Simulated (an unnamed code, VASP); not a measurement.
# MgO: VASP beside the unnamed code

One calculation is typed for both programs; each brings its own data sets. How far apart do they land? The cell is taken from a series of runs on this material, whose earlier steps may have relaxed, scaled, displaced or heated it; both programs get it as it stands.

Method: plane waves, with VASP 6.6.1 beside it; PBE0 form with 50 % exact exchange, in the unnamed code.

## 1. Starting point

The cell holds 128 atoms: 64 Mg and 64 O. Cell: a = 11.921 Å, b = 11.921 Å, c = 11.921 Å, α = 60.0°, β = 60.0°, γ = 60.0°. It derives from MgO (MgO (Fm-3m)). Nearest the centre at fractional (0.500, 0.500, 0.500): Mg43 at 0.00 Å, O106 at 2.11 Å, O103 at 2.11 Å, O91 at 2.11 Å, O87 at 2.11 Å, O90 at 2.11 Å, O102 at 2.11 Å, Mg59 at 2.98 Å.

## 2. The unnamed code: single point, PBE0 form with 50 % exact exchange

The unnamed code runs on its PAW soft_1 files.

A single point takes one fixed geometry, so differences don't come from the geometry; what else differs is listed under the comparison.

input.yaml

```yaml
crystal:
  checkpoint: "../q0_ideal.hrelax.run"
  host: checkpoint
basis:
  ecutwfc: 420
  xc_grid: 2
hamiltonian:
  xc: { preset: pbe0, exx: 0.5 }
  pseudopotentials: { kind: paw, paw: { folder: soft_1 } }
kpoints:
  mp_grid: { grid: [1, 1, 1] }
scf:
  occupations: { method: fixed }
  max_iter: 80
output:
  forces: true
  charged_corrections:
    epsilon: 3.24
    static_epsilon: 10.37
    defect_position: [0.5, 0.5, 0.5]
  eigenvalues: true
  eigenstates: { localisation: true }
checkpoint:
  read: "../q0_ideal.hrelax.run"
  write: "../q0_ideal.hyb2.run"
  compress: false
  write_wavefunctions: true
  write_every: 100000
```

Command:

```console
> dft run input.yaml --threads 32 --pin off --max-ram 84787MiB --backend cuda --events-out ev --progress --plain --runs-dir out --max-vram 78GiB
```

Numbers of over 12 decimals in the logs are rounded to 6 here.

Output:

```text
Warning: checkpoint.read: hamiltonian.xc differs: saved {"exchange":"pbe","correlation":"pbe","exx":{"coeff":0.35,"omega":0.207870}}, current {"exchange":"pbe","correlation":"pbe","exx":{"coeff":0.5,"omega":null}}; the SCF iterates under this deck's functional from the saved state
Warning: checkpoint.read: where the exact-exchange loop starts from the saved orbitals it accepts no state on its first cycle, because this run solves another Hamiltonian than the state is shown to have been converged in: a small first step does not show that the loop stands at its own fixed point
crystal.checkpoint: the structure is that of <dir>, a `relax` run, at its step 1: its result, under {"exchange":"pbe","correlation":"pbe","exx":{"coeff":0.35,"omega":0.207870}} at a charge of 0 e; 128 atoms read, 0 with a starting moment; this deck's functional is {"exchange":"pbe","correlation":"pbe","exx":{"coeff":0.5,"omega":null}}; crystal.structure_sha256 for this input is
Engine: dft, aarch64-unknown-linux-gnu
Pseudopotentials: kind: paw
Pseudopotential: Mg, paw, valence charge 10, recommended cutoff 420 eV (normal), soft_1/Mg.paw
Pseudopotential: O, paw, valence charge 6, recommended cutoff 420 eV (normal), soft_1/O.paw
Functional definition: unnamed
  parameter a_1 = 0.5
  exchange = (1 - a_1)*pbe_x + a_1*exact_x
  correlation = pbe_c
davidson cushion auto → on  (no smearing: the cushion is to keep the highest requested band from converging to the state above it; pin scf.eigensolver.cushion to override)
device memory: the entry about to start is reckoned to put 5.8 GiB on a device that reports 165.2 GiB free (of which the cap on the GPU budget leaves the run 78.0 GiB)
GPU FFT provider: cuFFT
GPU libraries: cuBLAS 13.8.1, cuFFT 12.4.0, cuSOLVER 12.3.2
GPU matrix products: emulated (plane waves: as basis.precision tells), large ones in fixed point in workspaces of 1.00 GiB
Crystal: 128 atoms, lattice volume = 1198.040 Å³
Basis set: ecut = 420 eV, 23409 PW (Γ), exchange–correlation on 160×160×160 points (8 copies of the dense FFT grid, shifted against one another)
Bands: 640, of which v1, the nominal top of the filled ones, is band 512 counted from 1 (511 counted from 0)
Symmetry: 3072 space group operations
Space group: Fm-3m (ITA 225), of the structure as read, at distance tolerance 1.1e-4 Å
k-points: 1
Non-local potential: Mg, projectors of the file, l = 0: 3, l = 1: 2, l = 2: 1
Non-local potential: O, projectors of the file, l = 0: 2, l = 1: 2, l = 2: 1
PAW form: soft (Blöchl's): semilocal exchange-correlation on the pseudo side does not see the compensation charge
PAW frozen core: Mg, regenerated for the run's functional, and the local potential with it (the file was generated under x = pbe(κ = 0.804, μ = 0.219515), c = pbe(β = 0.066725))
PAW frozen core: O, regenerated for the run's functional, and the local potential with it (the file was generated under x = pbe(κ = 0.804, μ = 0.219515), c = pbe(β = 0.066725))
PAW one-centre angular grid: Mg, 110 points (default); XC on 64 Gauss nodes
PAW one-centre angular grid: O, 110 points (default); XC on 64 Gauss nodes
Initial density: read from a saved state, or passed on in memory by an earlier SCF of this step, an earlier step, the calling program or the single point that the run made first
Initial wavefunctions: those read from a saved state, or passed on in memory by an earlier step or the calling program
GPU buffer pool allocated for 512000 grid points (all kernels)
GPU transforms: local potential and band sums: pruned to the plane-wave sphere, on 80×80×80
Functional: x = 0.5 pbe(κ = 0.804, μ = 0.219515) + 0.5 exact, c = pbe(β = 0.066725)
Exchange kernel: α = 0.5000, full range, Wigner–Seitz truncation, v(0) = 3910.4458 eV·Å³, q-mesh 1×1×1, nearest image of the exchange supercell L = 11.92 Å, pair-density grid 60×60×60, without the augmentation charges, whose exchange is taken in its separable form (sized by the pseudopotential files, 72×72×72 at the most), smooth part of the exact exchange by density-matrix convolution of real orbitals (pair densitie
Frozen-core exchange: fock
iter 1 solved again at ethr=7.68e-6 eV; its pass at ethr=1.00e-1 eV (dr2=7.86e-2 eV) is discarded
SCF iter   1: F=—  HF=-159688.650780 eV  |Δ(HF+E_count)|=         —  Δρ=3.80e-3  dr2=9.17e-2  Hψ=3641
preconditioner: auto → none  [insulator: Δε(μ)=9.796 eV  Ē_g=22.325 eV  n_scr=338 (ndim 8)  ℏωp=24.3 eV  f_vac=0.000]
SCF iter   2: F=—  HF=-159688.602611 eV  |Δ(HF+E_count)|=   4.82e-2  Δρ=1.85e-3  dr2=3.69e-2  Hψ=1414
SCF iter   3: F=—  HF=-159688.724571 eV  |Δ(HF+E_count)|=   1.22e-1  Δρ=1.00e-3  dr2=1.35e-2  Hψ=1942
iter 4 solved again at ethr=1.93e-8 eV; its pass at ethr=1.13e-6 eV (dr2=1.97e-4 eV) is discarded
SCF iter   4: F=—  HF=-159688.719749 eV  |Δ(HF+E_count)|=   4.82e-3  Δρ=1.70e-4  dr2=1.12e-3  Hψ=3055
SCF iter   5: F=—  HF=-159688.723775 eV  |Δ(HF+E_count)|=   4.03e-3  Δρ=1.61e-4  dr2=4.43e-4  Hψ=1945
SCF iter   6: F=-159688.723667 eV  HF=-159688.723667 eV  |Δ(HF+E_count)|=   1.08e-4  Δρ=2.12e-5  dr2=8.02e-5  Hψ=1677
SCF 1 stopped early in 6 iterations: F = -159688.723667 eV  dr2 = 8.02e-5
  greatest PAW one-centre occupation: 1.000 electrons in one spin orbital (limit 2), on the Mg atom at site 126 (counted from 0), in its partial waves of l = 0
hybrid outer 1: dexx = +1.577e-1 eV, tail = 2.40e-3 eV
GPU FFT provider: cuFFT
GPU libraries: cuBLAS 13.8.1, cuFFT 12.4.0, cuSOLVER 12.3.2
GPU matrix products: emulated (plane waves: as basis.precision tells), large ones in fixed point in workspaces of 1.00 GiB
Initial density: handed on by an earlier stage of this run
Initial wavefunctions: those handed on with the density
GPU buffer pool allocated for 512000 grid points (all kernels)
GPU transforms: local potential and band sums: pruned to the plane-wave sphere, on 80×80×80
Exchange kernel: α = 0.5000, full range, Wigner–Seitz truncation, v(0) = 3910.4458 eV·Å³, q-mesh 1×1×1, nearest image of the exchange supercell L = 11.92 Å, pair-density grid 60×60×60, without the augmentation charges, whose exchange is taken in its separable form (sized by the pseudopotential files, 72×72×72 at the most), smooth part of the exact exchange by density-matrix convolution of real orbitals (pair densitie
Frozen-core exchange: fock
SCF iter   1: F=—  HF=-159688.724558 eV  |Δ(HF+E_count)|=         —  Δρ=9.06e-5  dr2=1.12e-4  Hψ=1412
preconditioner: auto → none  [insulator: Δε(μ)=9.834 eV  Ē_g=22.323 eV  n_scr=338 (ndim 8)  ℏωp=24.3 eV  f_vac=0.000]
SCF iter   2: F=—  HF=-159688.724536 eV  |Δ(HF+E_count)|=   2.17e-5  Δρ=2.29e-5  dr2=1.05e-5  Hψ=1922
SCF iter   3: F=—  HF=-159688.724561 eV  |Δ(HF+E_count)|=   2.52e-5  Δρ=1.70e-5  dr2=3.41e-6  Hψ=2146
SCF iter   4: F=—  HF=-159688.724560 eV  |Δ(HF+E_count)|=   1.15e-6  Δρ=2.83e-6  dr2=1.29e-7  Hψ=1767
SCF iter   5: F=-159688.724560 eV  HF=-159688.724560 eV  |Δ(HF+E_count)|=   2.03e-7  Δρ=2.57e-6  dr2=6.79e-8 sched 9.58e-12)  Hψ=1811
SCF 2 converged in 5 iterations: F = -159688.724560 eV  dr2 = 6.79e-8
  Residual-converged pass: ⟨swp⟩=2.0  Hψ=1162  notcnv=0  max |occ|·‖R‖ = 6.1e-6 eV (tolerance 6.7e-6 eV)  dr2=6.76e-8  dr2_onsite=3.26e-9  max |Δocc| = 0.0e0
hybrid outer 2: dexx = +3.368e-5 eV, tail = 3.89e-6 eV, Δε = 2.67e-3 eV (about 2.04e-4 eV left of the loop's levels)
GPU FFT provider: cuFFT
GPU libraries: cuBLAS 13.8.1, cuFFT 12.4.0, cuSOLVER 12.3.2
GPU matrix products: emulated (plane waves: as basis.precision tells), large ones in fixed point in workspaces of 1.00 GiB
GPU buffer pool allocated for 512000 grid points (all kernels)
GPU transforms: local potential and band sums: pruned to the plane-wave sphere, on 80×80×80
Exchange kernel: α = 0.5000, full range, Wigner–Seitz truncation, v(0) = 3910.4458 eV·Å³, q-mesh 1×1×1, nearest image of the exchange supercell L = 11.92 Å, pair-density grid 60×60×60, without the augmentation charges, whose exchange is taken in its separable form (sized by the pseudopotential files, 72×72×72 at the most), smooth part of the exact exchange by density-matrix convolution of real orbitals (pair densitie
Frozen-core exchange: fock
SCF iter   1: F=—  HF=-159688.724566 eV  |Δ(HF+E_count)|=         —  Δρ=7.42e-6  dr2=2.89e-7  Hψ=1436
preconditioner: auto → none  [insulator: Δε(μ)=9.833 eV  Ē_g=22.322 eV  n_scr=338 (ndim 8)  ℏωp=24.3 eV  f_vac=0.000]
SCF iter   2: F=-159688.724565 eV  HF=-159688.724565 eV  |Δ(HF+E_count)|=   1.23e-7  Δρ=1.89e-6  dr2=1.67e-8  Hψ=1743
SCF 3 converged in 2 iterations: F = -159688.724565 eV  dr2 = 1.67e-8
  Residual-converged pass: ⟨swp⟩=3.0  Hψ=1260  notcnv=0  max |occ|·‖R‖ = 6.4e-6 eV (tolerance 6.7e-6 eV)  dr2=1.73e-8  dr2_onsite=1.58e-8  max |Δocc| = 0.0e0
hybrid outer 3: dexx = +5.615e-8 eV, tail = 6.45e-8 eV, Δε = 6.60e-5 eV (about 2.00e-5 eV left of the loop's levels), ΔF = 3.37e-23 eV/Å (tail inf)
hybrid SCF converged: 3 outer / 13 inner (+0 warm-up), last move |dexx| = 5.62e-8 eV, tail = 6.45e-8 eV
Stability not checked: this state was not tested for a lower state beside it, because the functional holds exact exchange (a hybrid, or Hartree-Fock), whose exchange loop this test does not read (fock_operator; see scf.lower_state_search)
Free energy (F): -159688.724565 eV
Frozen-core exchange: fock
Harris-Foulkes:  -159688.724565 eV  (|F-HF|=1.95e-8)
Internal energy: -159688.724565 eV  (E = F + TS)
E sigma→0 (E₀):  -159688.724565 eV
Fermi energy:    4.676130 eV
--- Per-component energies (eV) ---
  E_band       = -25757.387847
  E_kinetic    = 15714.792397
  E_local      = -108471.381979  (includes V_loc(G=0)·N_el)
  E_nonlocal   = 15563.940582
  E_hartree    = 36117.599514
  E_xc         = -3511.659935
  E_vxc        = -4495.076016  (∫ρ·V_xc dr)
  E_exx        = -10032.020396  (= α·E_x^exact, valence–valence)
  E_paw        = -22597.860253  (= ΣΔE_a)
  E_vpaw       = 3759.155385  (= ΣTr[D̂ρ^β])
  E_aug_tail   = 0.045567  (compensation charges beyond the density's cutoff)
  E_ewald      = -82464.576780
  E_core_change = -7.603512  (= ΣΔE_core)
  E_smearing   = -0.000000  (= −TS)
  E_closure    = 0.000229  (closes the sum)
  Σ components = -159688.724565   (vs F -159688.724565, Δ=0.00e0)
--- Forces (eV/Å), atoms counted from 1 ---
  atom   1  Mg    -0.00000000     0.00000000     0.00000000
  atom   2  O      0.00000000    -0.00000000    -0.00000000
  atom   3  Mg    -0.00000000     0.00000000    -0.00000000
  atom   4  O      0.00000000    -0.00000000    -0.00000000
  atom   5  Mg     0.00000000     0.00000000     0.00000000
  atom   6  O      0.00000000     0.00000000    -0.00000000
  [... 122 more lines of this table ...]
  max |Σ_I F_I| component: 5.80e-23 eV/Å
--- Band table (eV) ---
  k-point 0: bands = ["-76.2751", "-76.2708", "-76.2708", "-76.2708", "-76.2708", "-76.2708", "-76.2708", "-76.2708", "-76.2708", "-76.2693", "-76.2693", "-76.2693", "-76.2693", "-76.2693", "-76.2693"
```

The job ended after 12 s (1 × NVIDIA GB200 (shared by up to 2 runs) with 32 threads of Arm Neoverse V2, shared host; peak memory 2.1 GiB).

The column dr2 measures how far the density is from self-consistency, as an energy; F and HF (Harris–Foulkes) agree once it is small.

## 3. VASP: single point, PBE0 form with 50 % exact exchange

The same cell, functional and mesh now go to VASP, with its own data sets.

Lines of VASP's logs that name or quote its potential files are left out.

The run reads the wave functions of an earlier VASP run, which isn't shown here.

INCAR

```
SYSTEM = MgO
PREC = Accurate
ENCUT = 520
EDIFF = 1E-06
NELM = 100
ISMEAR = 0
SIGMA = 0.01
LREAL = Auto
ALGO = Normal
LHFCALC = .TRUE.
AEXX = 0.5
GGA = PE
LASPH = .TRUE.
NBANDS = 345
PRECFOCK = Fast
LORBIT = 11
LWAVE = .FALSE.
LCHARG = .FALSE.
ISIF = 2
```

POSCAR

```
MgO
1.0
    0.0000000000      8.4297314145      8.4297314145
    8.4297314145      0.0000000000      8.4297314145
    8.4297314145      8.4297314145      0.0000000000
Mg O
64 64
Direct
    0.0000000000      0.0000000000      0.0000000000
    0.0000000000      0.0000000000      0.2500000000
[... 21 atom lines left out ...]
    0.2500000000      0.2500000000      0.7500000000
[... 2 atom lines left out ...]
    0.2500000000      0.5000000000      0.5000000000
    0.2500000000      0.5000000000      0.7500000000
[... 1 atom line left out ...]
    0.2500000000      0.7500000000      0.2500000000
    0.2500000000      0.7500000000      0.5000000000
    0.2500000000      0.7500000000      0.7500000000
[... 6 atom lines left out ...]
    0.5000000000      0.2500000000      0.5000000000
    0.5000000000      0.2500000000      0.7500000000
[... 1 atom line left out ...]
    0.5000000000      0.5000000000      0.2500000000
    0.5000000000      0.5000000000      0.5000000000
    0.5000000000      0.5000000000      0.7500000000
[... 1 atom line left out ...]
    0.5000000000      0.7500000000      0.2500000000
    0.5000000000      0.7500000000      0.5000000000
[... 6 atom lines left out ...]
    0.7500000000      0.2500000000      0.2500000000
    0.7500000000      0.2500000000      0.5000000000
    0.7500000000      0.2500000000      0.7500000000
[... 1 atom line left out ...]
    0.7500000000      0.5000000000      0.2500000000
    0.7500000000      0.5000000000      0.5000000000
[... 2 atom lines left out ...]
    0.7500000000      0.7500000000      0.2500000000
[... 9 atom lines left out ...]
    0.1250000000      0.3750000000      0.8750000000
[... 2 atom lines left out ...]
    0.1250000000      0.6250000000      0.6250000000
[... 2 atom lines left out ...]
    0.1250000000      0.8750000000      0.3750000000
[... 5 atom lines left out ...]
    0.3750000000      0.1250000000      0.8750000000
[... 1 atom line left out ...]
    0.3750000000      0.3750000000      0.3750000000
    0.3750000000      0.3750000000      0.6250000000
    0.3750000000      0.3750000000      0.8750000000
[... 1 atom line left out ...]
    0.3750000000      0.6250000000      0.3750000000
    0.3750000000      0.6250000000      0.6250000000
    0.3750000000      0.6250000000      0.8750000000
    0.3750000000      0.8750000000      0.1250000000
    0.3750000000      0.8750000000      0.3750000000
    0.3750000000      0.8750000000      0.6250000000
[... 3 atom lines left out ...]
    0.6250000000      0.1250000000      0.6250000000
    0.6250000000      0.1250000000      0.8750000000
    0.6250000000      0.3750000000      0.1250000000
    0.6250000000      0.3750000000      0.3750000000
    0.6250000000      0.3750000000      0.6250000000
    0.6250000000      0.3750000000      0.8750000000
    0.6250000000      0.6250000000      0.1250000000
    0.6250000000      0.6250000000      0.3750000000
    0.6250000000      0.6250000000      0.6250000000
[... 1 atom line left out ...]
    0.6250000000      0.8750000000      0.1250000000
    0.6250000000      0.8750000000      0.3750000000
[... 4 atom lines left out ...]
    0.8750000000      0.1250000000      0.6250000000
[... 2 atom lines left out ...]
    0.8750000000      0.3750000000      0.3750000000
[... 9 atom lines left out ...]
    0.8750000000      0.8750000000      0.8750000000
```

KPOINTS

```
Automatic mesh
0
Gamma
1 1 1
0 0 0
```

Potentials, in the order of the species: Mg and O (PBE family, release 64).

Command:

```console
> export OMP_NUM_THREADS=3
> mpirun -np 1 vasp_gam
```

Output:

```text
[banner, memory and clock lines left out]
running    1 mpi-ranks, on    1 nodes
[...]
Offloading initialized ...    1 GPUs detected
[...]
LDA part: xc-table for (Slater+PW92), standard interpolation
 found WAVECAR, reading the header
 POSCAR, INCAR and KPOINTS ok, starting setup
[...]
reading WAVECAR
 the WAVECAR file was read successfully
 initial charge from wavefunction
 entering main loop
       N       E                     dE             d eps       ncg     rms          rms(c)
DAV:   1    -0.113612825725E+04   -0.11361E+04   -0.51002E+01   730   0.148E+01    0.430E+00
DAV:   2    -0.113740351514E+04   -0.12753E+01   -0.23947E+00   787   0.240E+00    0.301E+00
DAV:   3    -0.113726614878E+04    0.13737E+00   -0.77944E-02   787   0.546E-01    0.185E+00
DAV:   4    -0.113719552930E+04    0.70619E-01   -0.69391E-02   779   0.425E-01    0.117E+00
[...]
DAV:  12    -0.113717318176E+04    0.70514E-05   -0.48731E-06   651   0.472E-03    0.158E-02
DAV:  13    -0.113717317897E+04    0.27898E-05   -0.16387E-06   411   0.346E-03    0.895E-03
DAV:  14    -0.113717317817E+04    0.79482E-06   -0.80244E-07   419   0.256E-03
   1 F= -.11371732E+04 E0= -.11371732E+04  d E =-.449408E-27
```

OUTCAR, selected parts (step 3):

```text
  FREE ENERGIE OF THE ION-ELECTRON SYSTEM (eV)
  ---------------------------------------------------
  free  energy   TOTEN  =     -1137.1731781721 eV

  energy  without entropy=    -1137.1731781721  energy(sigma->0) =    -1137.17317817
```

The k-mesh is coarse for unscreened exact exchange, which converges slowly with it.

## 4. Differences

Known differences besides the potentials themselves: exact exchange at q = 0 is treated differently, which shows on coarse meshes; VASP keeps PBE cores, the unnamed code makes them for the functional; fixed occupations in the unnamed code, narrow Gaussian smearing in VASP; the data sets hold 1024 valence electrons in the unnamed code (on its PAW soft_1 files) and 512 in VASP; the cutoff is 420 eV in the unnamed code and 520 eV in VASP (PREC = Accurate, projectors in real space); VASP takes a coarser grid for exact exchange (PRECFOCK = Fast). Total energies have different zeros and are not compared.

Both answers:

| quantity | unnamed code | VASP | difference |
| --- | --- | --- | --- |
| gap on the k mesh (eV) | 9.833 | 9.826 | +0.008 |

A gap on the mesh is an upper bound, since the band edges may lie between its points.

## 5. What came out

| Item | Value |
| --- | --- |
| difference in gap on the k mesh (single point, PBE0 form with 50 % exact exchange) | 0.0078 eV |

The difference in gap on the k mesh is 0.0078 eV (single point, PBE0 form with 50 % exact exchange), within the 0.08 eV picked in this series as the mark of a large difference. The data sets hold unlike numbers of valence electrons (1024 in the unnamed code and 512 in VASP), so part of the differences may come from the potentials. How closely two codes agree says nothing of how well the functional describes the real material.

[Lines on the potential files, build, host, timing and source positions are cut from VASP's logs without a mark.]

[Logs are printed without paths, hosts, clocks, repeated set-up lines and the standing remarks that a program may print on its own settings, such as how far it seeks lower states.]

[Hosts, paths, dates, database ids (printed as entryN), source tags and the programs' standing remarks are cut or masked in the printed files.]

[VASP runs that did not converge can be left out without a line of their own.]
